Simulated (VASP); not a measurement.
## Mo: pressure against volume, fitted and tested on a withheld row

System: Mo, 1 Mo in the cell, space group Im-3m. From the study “Mo under strain”.

Method: PBE; plane waves and PAW (Mo_sv) (VASP 6.6.1). Settings shared by all rows: PAW datasets (Mo_sv), PAW release PBE 64, 17×17×17 k-mesh, ENCUT 400 eV, ISMEAR -1, SIGMA 0.05 eV. Spin-orbit coupling is left out; it would split some degenerate bands.

Each row is one run; the cell is scaled evenly and the fractional positions agree within 0.0002.

Computed values, one withheld:

| volume (Å³/atom) | pressure (GPa) |
| --- | --- |
| 14.334 | 30.64 |
| 14.958 | 15.53 |
| 15.581 | ? |
| 16.204 | -6.73 |
| 16.827 | -14.83 |

Fit the rows given and predict the pressure at volume = 15.581 Å³/atom.

**Law.** The bulk modulus is B = −dP/d ln V, and it changes with volume, so the pressure is fitted as a parabola in u = ln(V/15.581). In symbols, P = c0 + c1 u + c2 u², with pressure in GPa.

**Fit.** Least squares on 4 rows gives c0 = 3.2369, c1 = -279.274 and c2 = 584.876.

| volume (Å³/atom) | u | computed | fit | computed − fit |
| --- | --- | --- | --- | --- |
| 14.334 | -0.083418 | 30.64 | 30.603 | 0.037 |
| 14.958 | -0.040806 | 15.53 | 15.607 | -0.077 |
| 16.204 | 0.039206 | -6.73 | -6.813 | 0.083 |
| 16.827 | 0.076933 | -14.83 | -14.787 | -0.043 |

At V = 15.581, where u = 0, the slope gives B = −dP/d ln V = 279 GPa. The fit crosses zero pressure at u = 0.0119, V = 15.77 Å³/atom.

**Prediction.** At volume = 15.581 Å³/atom, u = 0, so the law predicts 3.237 GPa. The computed value is 3.25 GPa, 0.013 above the prediction. The row lies between fitted rows, so this is an interpolation.

Measured cost of this study's runs, whether or not they are used above (VASP, SCF and bands, PBE, Mo, 1 atom, k-mesh 17×17×17, cutoff 400 eV): 4 runs, 10 to 11 s each, on 2 MPI ranks of Intel Xeon Platinum 8488C (Sapphire Rapids), shared host.

[Hosts, paths, dates, database ids (printed as entryN), source tags and the programs' standing remarks are cut or masked in the printed files.]

[A measured line is paired with the nearest computed mode of its activity, which favours agreement.]

[In band tables of VASP the shares of atoms and orbitals are scaled to a sum of 1 inside the atoms' spheres.]
